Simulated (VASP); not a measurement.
# CrSBr (Pmmn) in VASP: single point with PBEsol

Aim: the single point of CrSBr with PBEsol.

Everything below comes from runs of VASP 6.6.1. Logs are shortened: lines on timing, memory, paths and dates and some standing lists are left out, and cuts for length are marked.

## (1) The cell of the first run

The structure is orthorhombic, space group Pmmn (No. 59). The conventional cell has a = 3.540 Å, b = 4.755 Å, c = 8.394 Å, α = 90.00°, β = 90.00°, γ = 90.00°. Cr (site symmetry mm2) has 4 S at 2.39 to 2.42 Å and 2 Br at 2.51 Å within 3.2 Å. S (site symmetry mm2) has 4 Cr at 2.39 to 2.42 Å and 4 S at 3.19 Å within 3.2 Å. Br (site symmetry mm2) has 2 Cr at 2.51 Å and 1 S at 3.40 Å within 3.4 Å.

## (2) Single point, PBEsol, collinear spin, ferromagnetic start

Contents of INCAR:

```
SYSTEM = CrSBr
PREC = Accurate
ENCUT = 520
EDIFF = 1E-6
ISMEAR = 0
SIGMA = 0.1
LREAL = .False.
LASPH = .True.
NELM = 150
ALGO = Normal
ISIF = 2
LWAVE = .False.
LCHARG = .False.
ISPIN = 2
MAGMOM = 3 3 0 0 0 0
LORBIT = 11
LMAXMIX = 4
GGA = PS
NBANDS = 38
```

Contents of KPOINTS:

```
Automatic mesh
0
Gamma
  6 4 2
  0 0 0
```

Contents of POSCAR:

```
CrSBr
1.0
    3.5404561400      0.0000000000      0.0000000000
    0.0000000000      4.7554718500      0.0000000000
    0.0000000000      0.0000000000      8.3940423500
Cr S Br
2 2 2
Direct
    0.5000000000      0.0000000000      0.8787434000
    0.0000000000      0.5000000000      0.1212566000
    0.5000000000      0.5000000000      0.9295014300
    0.0000000000      0.0000000000      0.0704985700
    0.0000000000      0.0000000000      0.6659578600
    0.5000000000      0.5000000000      0.3340421400
```

Potentials or basis: VASP PAW PBE potentials, release 64 (Cr_pv, S, Br).

Command:

```
$ cat potpaw_PBE.64/Cr_pv/POTCAR potpaw_PBE.64/S/POTCAR potpaw_PBE.64/Br/POTCAR > POTCAR
$ mpirun -np 1 vasp_std > vasp.out
```

OUTCAR:

```text
SYSTEM = CrSBr
   PREC = Accurate
   ENCUT = 520
   EDIFF = 1E-6
   ISMEAR = 0
   LREAL = .False.
   LASPH = .True.
   NELM = 150
   ISIF = 2
   ISPIN = 2
   LORBIT = 11
   GGA = PS

 ion  position               nearest neighbor table
   1  0.500  0.000  0.879-   4 2.39   4 2.39   3 2.42   3 2.42   5 2.51   5 2.51
   2  0.000  0.500  0.121-   3 2.39   3 2.39   4 2.42   4 2.42   6 2.51   6 2.51
   3  0.500  0.500  0.930-   2 2.39   2 2.39   1 2.42   1 2.42
   4  0.000  0.000  0.070-   1 2.39   1 2.39   2 2.42   2 2.42
   5  0.000  0.000  0.666-   1 2.51   1 2.51
   6  0.500  0.500  0.334-   2 2.51   2 2.51

  LATTYP: Found a simple orthorhombic cell.
 ALAT       =     3.5404561400
 B/A-ratio  =     1.3431805570
 C/A-ratio  =     2.3708929070

  Lattice vectors:

 A1 = (   3.5404561400,   0.0000000000,   0.0000000000)
 A2 = (   0.0000000000,   4.7554718500,   0.0000000000)
 A3 = (   0.0000000000,   0.0000000000,   8.3940423500)

Analysis of symmetry for initial positions (statically):
=====================================================================
 Subroutine PRICEL returns:
 Original cell was already a primitive cell.

 Routine SETGRP: Setting up the symmetry group for a
 simple orthorhombic supercell.

 Subroutine GETGRP returns: Found  8 space group operations
 (whereof  4 operations were pure point group operations)
 out of a pool of  8 trial point group operations.

The static configuration has the point symmetry C_2v.
 The point group associated with its full space group is D_2h.

Analysis of symmetry for dynamics (positions and initial velocities):
=====================================================================
 Subroutine PRICEL returns:
 Original cell was already a primitive cell.

 Routine SETGRP: Setting up the symmetry group for a
 simple orthorhombic supercell.

 Subroutine GETGRP returns: Found  8 space group operations
 (whereof  4 operations were pure point group operations)
 out of a pool of  8 trial point group operations.

The dynamic configuration has the point symmetry C_2v.
 The point group associated with its full space group is D_2h.

Analysis of structural, dynamic, and magnetic symmetry:
=====================================================================
 Subroutine PRICEL returns:
 Original cell was already a primitive cell.

 Routine SETGRP: Setting up the symmetry group for a
 simple orthorhombic supercell.

 Subroutine GETGRP returns: Found  8 space group operations
 (whereof  4 operations were pure point group operations)
 out of a pool of  8 trial point group operations.

The overall configuration has the point symmetry C_2v.
 The point group associated with its full space group is D_2h.

 Subroutine INISYM returns: Found  8 space group operations
 (whereof  4 operations are pure point group operations),
 and found     1 'primitive' translations

----------------------------------------------------------------------------------------

                                     Primitive cell

  volume of cell :     141.3266

  direct lattice vectors                    reciprocal lattice vectors
     3.540456140  0.000000000  0.000000000     0.282449481  0.000000000  0.000000000
     0.000000000  4.755471850  0.000000000     0.000000000  0.210284075  0.000000000
     0.000000000  0.000000000  8.394042350     0.000000000  0.000000000  0.119132113

  length of vectors
     3.540456140  4.755471850  8.394042350     0.282449481  0.210284075  0.119132113

  position of ions in fractional coordinates (direct lattice)
     0.500000000  0.000000000  0.878743400
     0.000000000  0.500000000  0.121256600
     0.500000000  0.500000000  0.929501430
     0.000000000  0.000000000  0.070498570
     0.000000000  0.000000000  0.665957860
[... 34 lines left out ...]

 Found     24 irreducible k-points:

 Following reciprocal coordinates:
            Coordinates               Weight
  0.000000  0.000000  0.000000      1.000000
  0.166667  0.000000  0.000000      2.000000
  0.333333  0.000000  0.000000      2.000000
  0.500000  0.000000  0.000000      1.000000
  0.000000  0.250000  0.000000      2.000000
  0.166667  0.250000  0.000000      4.000000
[... 16 lines left out ...]
  0.333333  0.500000  0.500000      2.000000
  0.500000  0.500000  0.500000      1.000000
   k-points           NKPTS =     24   k-points in BZ     NKDIM =     24   number of bands    NBANDS=     38
   number of dos      NEDOS =    301   number of ions     NIONS =      6
   total plane-waves  NPLWV =  64512
   dimension x,y,z NGX =    28 NGY =   36 NGZ =   64
   dimension x,y,z NGXF=    56 NGYF=   72 NGZF=  128
   ions per type =               2   2   2
   NGX,Y,Z   is equivalent  to a cutoff of  13.15, 12.59, 12.68 a.u.
   NGXF,Y,Z  is equivalent  to a cutoff of  26.30, 25.17, 25.35 a.u.
 SYSTEM =  CrSBr
   PREC   = accura    normal or accurate (medium, high low for compatibility)
   ISTART =      0    job   : 0-new  1-cont  2-samecut
   ICHARG =      2    charge: 1-file 2-atom 10-const
   ISPIN  =      2    spin polarized calculation?
   LNONCOLLINEAR =      F non collinear calculations
   LSORBIT =      F    spin-orbit coupling
   LASPH  =      T    aspherical Exc in radial PAW
   ENCUT  =  520.0 eV  38.22 Ry    6.18 a.u.   6.58  8.84 15.61*2*pi/ulx,y,z
   NELM   =    150;   NELMIN=  2; NELMDL= -5     # of ELM steps
   EDIFF  = 0.1E-05   stopping-criterion for ELM
   LREAL  =      F    real-space projection
   EDIFFG = 0.1E-04   stopping-criterion for IOM
   NSW    =      0    number of steps for IOM
   IBRION =     -1    ionic relax: 0-MD 1-quasi-New 2-CG
   NFREE  =      0    steps in history (QN), initial steepest desc. (CG)
   ISIF   =      2    stress and relaxation
   ISYM   =      2    0-nonsym 1-usesym 2-fastsym
   POTIM  = 0.5000    time-step for ionic-motion
   TEBEG  =    0.0;   TEEND  =   0.0 temperature during run
   PSTRESS=    0.0 pullay stress
   NELECT =      50.0000    total number of electrons
   NUPDOWN=      -1.0000    fix difference up-down
   EMIN   =  10.00;   EMAX   =-10.00  energy-range for DOS
   EFERMI =   0.00;   METHOD = LEGACY
   ISMEAR =     0;   SIGMA  =   0.10  broadening in eV -4-tet -1-fermi 0-gaus
   EFERMI_NEDOS =   21; number of points for ismear=-14 and -15
   IALGO  =     38    algorithm
   IMIX   =      4    mixing-type and parameters
     AMIX     =   0.40;   BMIX     =  1.00
     AMIX_MAG =   1.60;   BMIX_MAG =  1.00
  volume/ion in A,a.u.               =      23.55       158.95
  Fermi-wavevector in a.u.,A,eV,Ry     =   1.157862  2.188042 18.240578  1.340645
  Thomas-Fermi vector in A             =   2.294470
   LORBIT       =     11    0 simple, 1 ext, 2 COOP (PROOUT), +10 PAW based schemes
   GGA     = PS    functional components
   LHFCALC =     F    Hartree Fock is set to
   AEXX    =    0.0000 exact exchange contribution
   IVDW    =     0    specifies the selected vdW correction
   LEPSILON=     F    determine dielectric tensor
   LRPA    =     F    only Hartree local field effects (RPA)
 spin polarized calculation
 Gauss-broadening in eV      SIGMA  =   0.10
  energy-cutoff  :      520.00
  volume of cell :      141.33
 maximum number of plane-waves:      3834
 NGX is ok and might be reduce to    28
   NGX = 13   NGY = 17   NGZ = 31

 number of electron      49.9999989 magnetization       5.9999893

 Free energy of the ion-electron system (eV)
  ---------------------------------------------------
  ext. energy  EPLUGINS =         0.00000000
  ---------------------------------------------------
  free energy    TOTEN  =       -37.25976941 eV

  energy without entropy =      -37.25935151  energy(sigma->0) =      -37.25956046

 E-fermi :   3.0443     XC(G=0):  -9.1767

 val. band max:        2.9344342272   @ k =   0.0000   0.0000   0.5000
 cond. band min:       3.1780927020   @ k =   0.0000   0.0000   0.5000
 fundamental gap:      0.2436584747
 Fermi energy:         3.0442510082

 spin component 1

 k-point     1 :       0.0000    0.0000    0.0000
  band No.  band energies     occupation
      1     -41.2198      1.00000
      2     -41.2093      1.00000
      3     -41.1886      1.00000
      4     -41.1808      1.00000
      5     -41.1468      1.00000
      6     -41.1419      1.00000
[... 949 lines left out ...]
     36       9.2651      0.00000
     37       9.5224      0.00000
 Fermi energy:         3.0442510082

 spin component 2

 k-point     1 :       0.0000    0.0000    0.0000
  band No.  band energies     occupation
      1     -38.3117      1.00000
      2     -38.2990      1.00000
      3     -38.2917      1.00000
      4     -38.2821      1.00000
      5     -38.2201      1.00000
      6     -38.2142      1.00000
[... 949 lines left out ...]
     36      10.1625      0.00000
     37      10.8348      0.00000
 [bands above 37 left out]

------------------------ aborting loop because EDIFF is reached ----------------------------------------

  FORCE on cell =-STRESS in cart. coord.  units (eV):
  Direction    XX          YY          ZZ          XY          YZ          ZX
  --------------------------------------------------------------------------------------
  -------------------------------------------------------------------------------------
  Total       -2.6940138     -2.6745972     -2.1525593      0.0000000      0.0000000      0.0000000
  in kB      -30.5412217    -30.3211014    -24.4029161      0.0000000      0.0000000      0.0000000
  external PRESSURE =     -28.4217464 kB  Pullay stress =       0.0000000 kB

 VOLUME and BASIS-vectors are now :
 -----------------------------------------------------------------------------
  energy-cutoff  :      520.00
  volume of cell :      141.33
      direct lattice vectors                 reciprocal lattice vectors
     3.540456140  0.000000000  0.000000000     0.282449481  0.000000000  0.000000000
     0.000000000  4.755471850  0.000000000     0.000000000  0.210284075  0.000000000
     0.000000000  0.000000000  8.394042350     0.000000000  0.000000000  0.119132113

 POSITION                                       TOTAL-FORCE (eV/Angst)
 -----------------------------------------------------------------------------------
      1.77023      0.00000      7.37621         0.000000      0.000000      0.122093
      0.00000      2.37774      1.01783         0.000000      0.000000     -0.122093
      1.77023      2.37774      7.80227         0.000000      0.000000      0.328277
      0.00000      0.00000      0.59177         0.000000      0.000000     -0.328277
      0.00000      0.00000      5.59008         0.000000      0.000000      0.255737
      1.77023      2.37774      2.80396         0.000000      0.000000     -0.255737
 -----------------------------------------------------------------------------------
    total drift:                                0.000000      0.000000      0.000000

  FREE ENERGIE OF THE ION-ELECTRON SYSTEM (eV)
  ---------------------------------------------------
  free  energy   TOTEN  =       -37.2597694124 eV

  energy  without entropy=      -37.2593515053  energy(sigma->0) =      -37.25956046

 total charge

# of ion       s       p       d       tot
------------------------------------------
    1        0.274   6.266   4.066  10.606
    2        0.274   6.266   4.066  10.606
    3        1.325   2.377   0.000   3.703
    4        1.325   2.377   0.000   3.703
    5        1.606   3.217   0.021   4.845
    6        1.606   3.217   0.021   4.845
--------------------------------------------------
tot          6.411  23.721   8.174  38.306

 magnetization (x)

# of ion       s       p       d       tot
------------------------------------------
    1        0.037   0.036   2.839   2.912
    2        0.037   0.036   2.839   2.912
    3       -0.008  -0.113   0.000  -0.122
    4       -0.008  -0.113   0.000  -0.122
    5        0.001  -0.001   0.006   0.006
    6        0.001  -0.001   0.006   0.006
--------------------------------------------------
tot          0.059  -0.157   5.691   5.593
```

Run time: 6.3 min. Hardware: 1 thread of AMD EPYC 7R43 (Zen 3), shared host; peak memory 0.37 GiB.

Results:

- Free energy: -37.2598 eV
- Pressure: -2.8 GPa
- Largest force: 0.328 eV/Å
- Band gap on the k mesh: 0.24 eV
- Net moment: 6.00 μB per cell
- Site moments: Cr +2.91; S -0.12; Br +0.01 μB
- Valence electrons inside the program's atomic spheres: Cr 10.61; S 3.70; Br 4.84

Forces on the atoms (eV/Å):
```
Cr   0.000  0.000  0.122
Cr   0.000  0.000 -0.122
S    0.000  0.000  0.328
S    0.000  0.000 -0.328
Br   0.000  0.000  0.256
Br   0.000  0.000 -0.256
```

Stress tensor (GPa, compression positive):
```
-3.05  0.00  0.00
 0.00 -3.03  0.00
 0.00  0.00 -2.44
```

Levels at points of the mesh, in eV from the valence-band top:
Spin up:
| k point | band 25 | band 26 | band 27 | band 28 | band 29 | band 30 | band 31 | band 32 |
| --- | --- | --- | --- | --- | --- | --- | --- | --- |
| (0.00, 0.00, 0.00) | -1.01 | -0.78 | -0.29 | -0.20 | 0.36 | 0.41 | 1.71 | 1.85 |
| (0.50, 0.00, 0.00) | -0.89 | -0.89 | -0.56 | -0.56 | 0.29 | 0.29 | 1.68 | 1.68 |
| (0.00, 0.50, 0.00) | -0.61 | -0.61 | -0.49 | -0.49 | 2.00 | 2.00 | 2.27 | 2.27 |
| (0.50, 0.50, 0.00) | -0.87 | -0.87 | -0.57 | -0.57 | 1.84 | 1.84 | 2.30 | 2.30 |
| (0.00, 0.00, 0.50) | -1.12 | -0.87 | -0.51 | 0.00 | 0.24 | 0.52 | 1.80 | 1.81 |
| (0.50, 0.00, 0.50) | -0.89 | -0.89 | -0.54 | -0.54 | 0.30 | 0.30 | 1.68 | 1.68 |
| (0.00, 0.50, 0.50) | -0.62 | -0.62 | -0.59 | -0.59 | 2.00 | 2.00 | 2.19 | 2.19 |
| (0.50, 0.50, 0.50) | -0.89 | -0.89 | -0.61 | -0.61 | 1.74 | 1.74 | 2.23 | 2.23 |
Spin down:
| k point | band 19 | band 20 | band 21 | band 22 | band 23 | band 24 | band 25 | band 26 |
| --- | --- | --- | --- | --- | --- | --- | --- | --- |
| (0.00, 0.00, 0.00) | -2.12 | -1.28 | -0.77 | -0.70 | 1.04 | 1.13 | 1.21 | 1.98 |
| (0.50, 0.00, 0.00) | -2.14 | -2.14 | -1.87 | -1.87 | 1.32 | 1.32 | 1.75 | 1.75 |
| (0.00, 0.50, 0.00) | -1.77 | -1.77 | -1.71 | -1.71 | 1.11 | 1.11 | 1.90 | 1.90 |
| (0.50, 0.50, 0.00) | -2.63 | -2.63 | -1.94 | -1.94 | 1.60 | 1.60 | 2.10 | 2.10 |
| (0.00, 0.00, 0.50) | -2.00 | -1.94 | -0.86 | -0.77 | 1.09 | 1.13 | 1.20 | 1.98 |
| (0.50, 0.00, 0.50) | -2.16 | -2.16 | -1.88 | -1.88 | 1.36 | 1.36 | 1.77 | 1.77 |
| (0.00, 0.50, 0.50) | -1.77 | -1.77 | -1.19 | -1.19 | 1.11 | 1.11 | 1.89 | 1.89 |
| (0.50, 0.50, 0.50) | -2.74 | -2.74 | -1.85 | -1.85 | 1.56 | 1.56 | 2.04 | 2.04 |

Caveat: semilocal functionals underestimate gaps, and a narrow one can read as zero; the PAW data sets were made with another functional, which shifts forces and pressure a little; the run started ferromagnetic, and an antiferromagnetic order may lie lower in energy. A k mesh can miss the band edges.
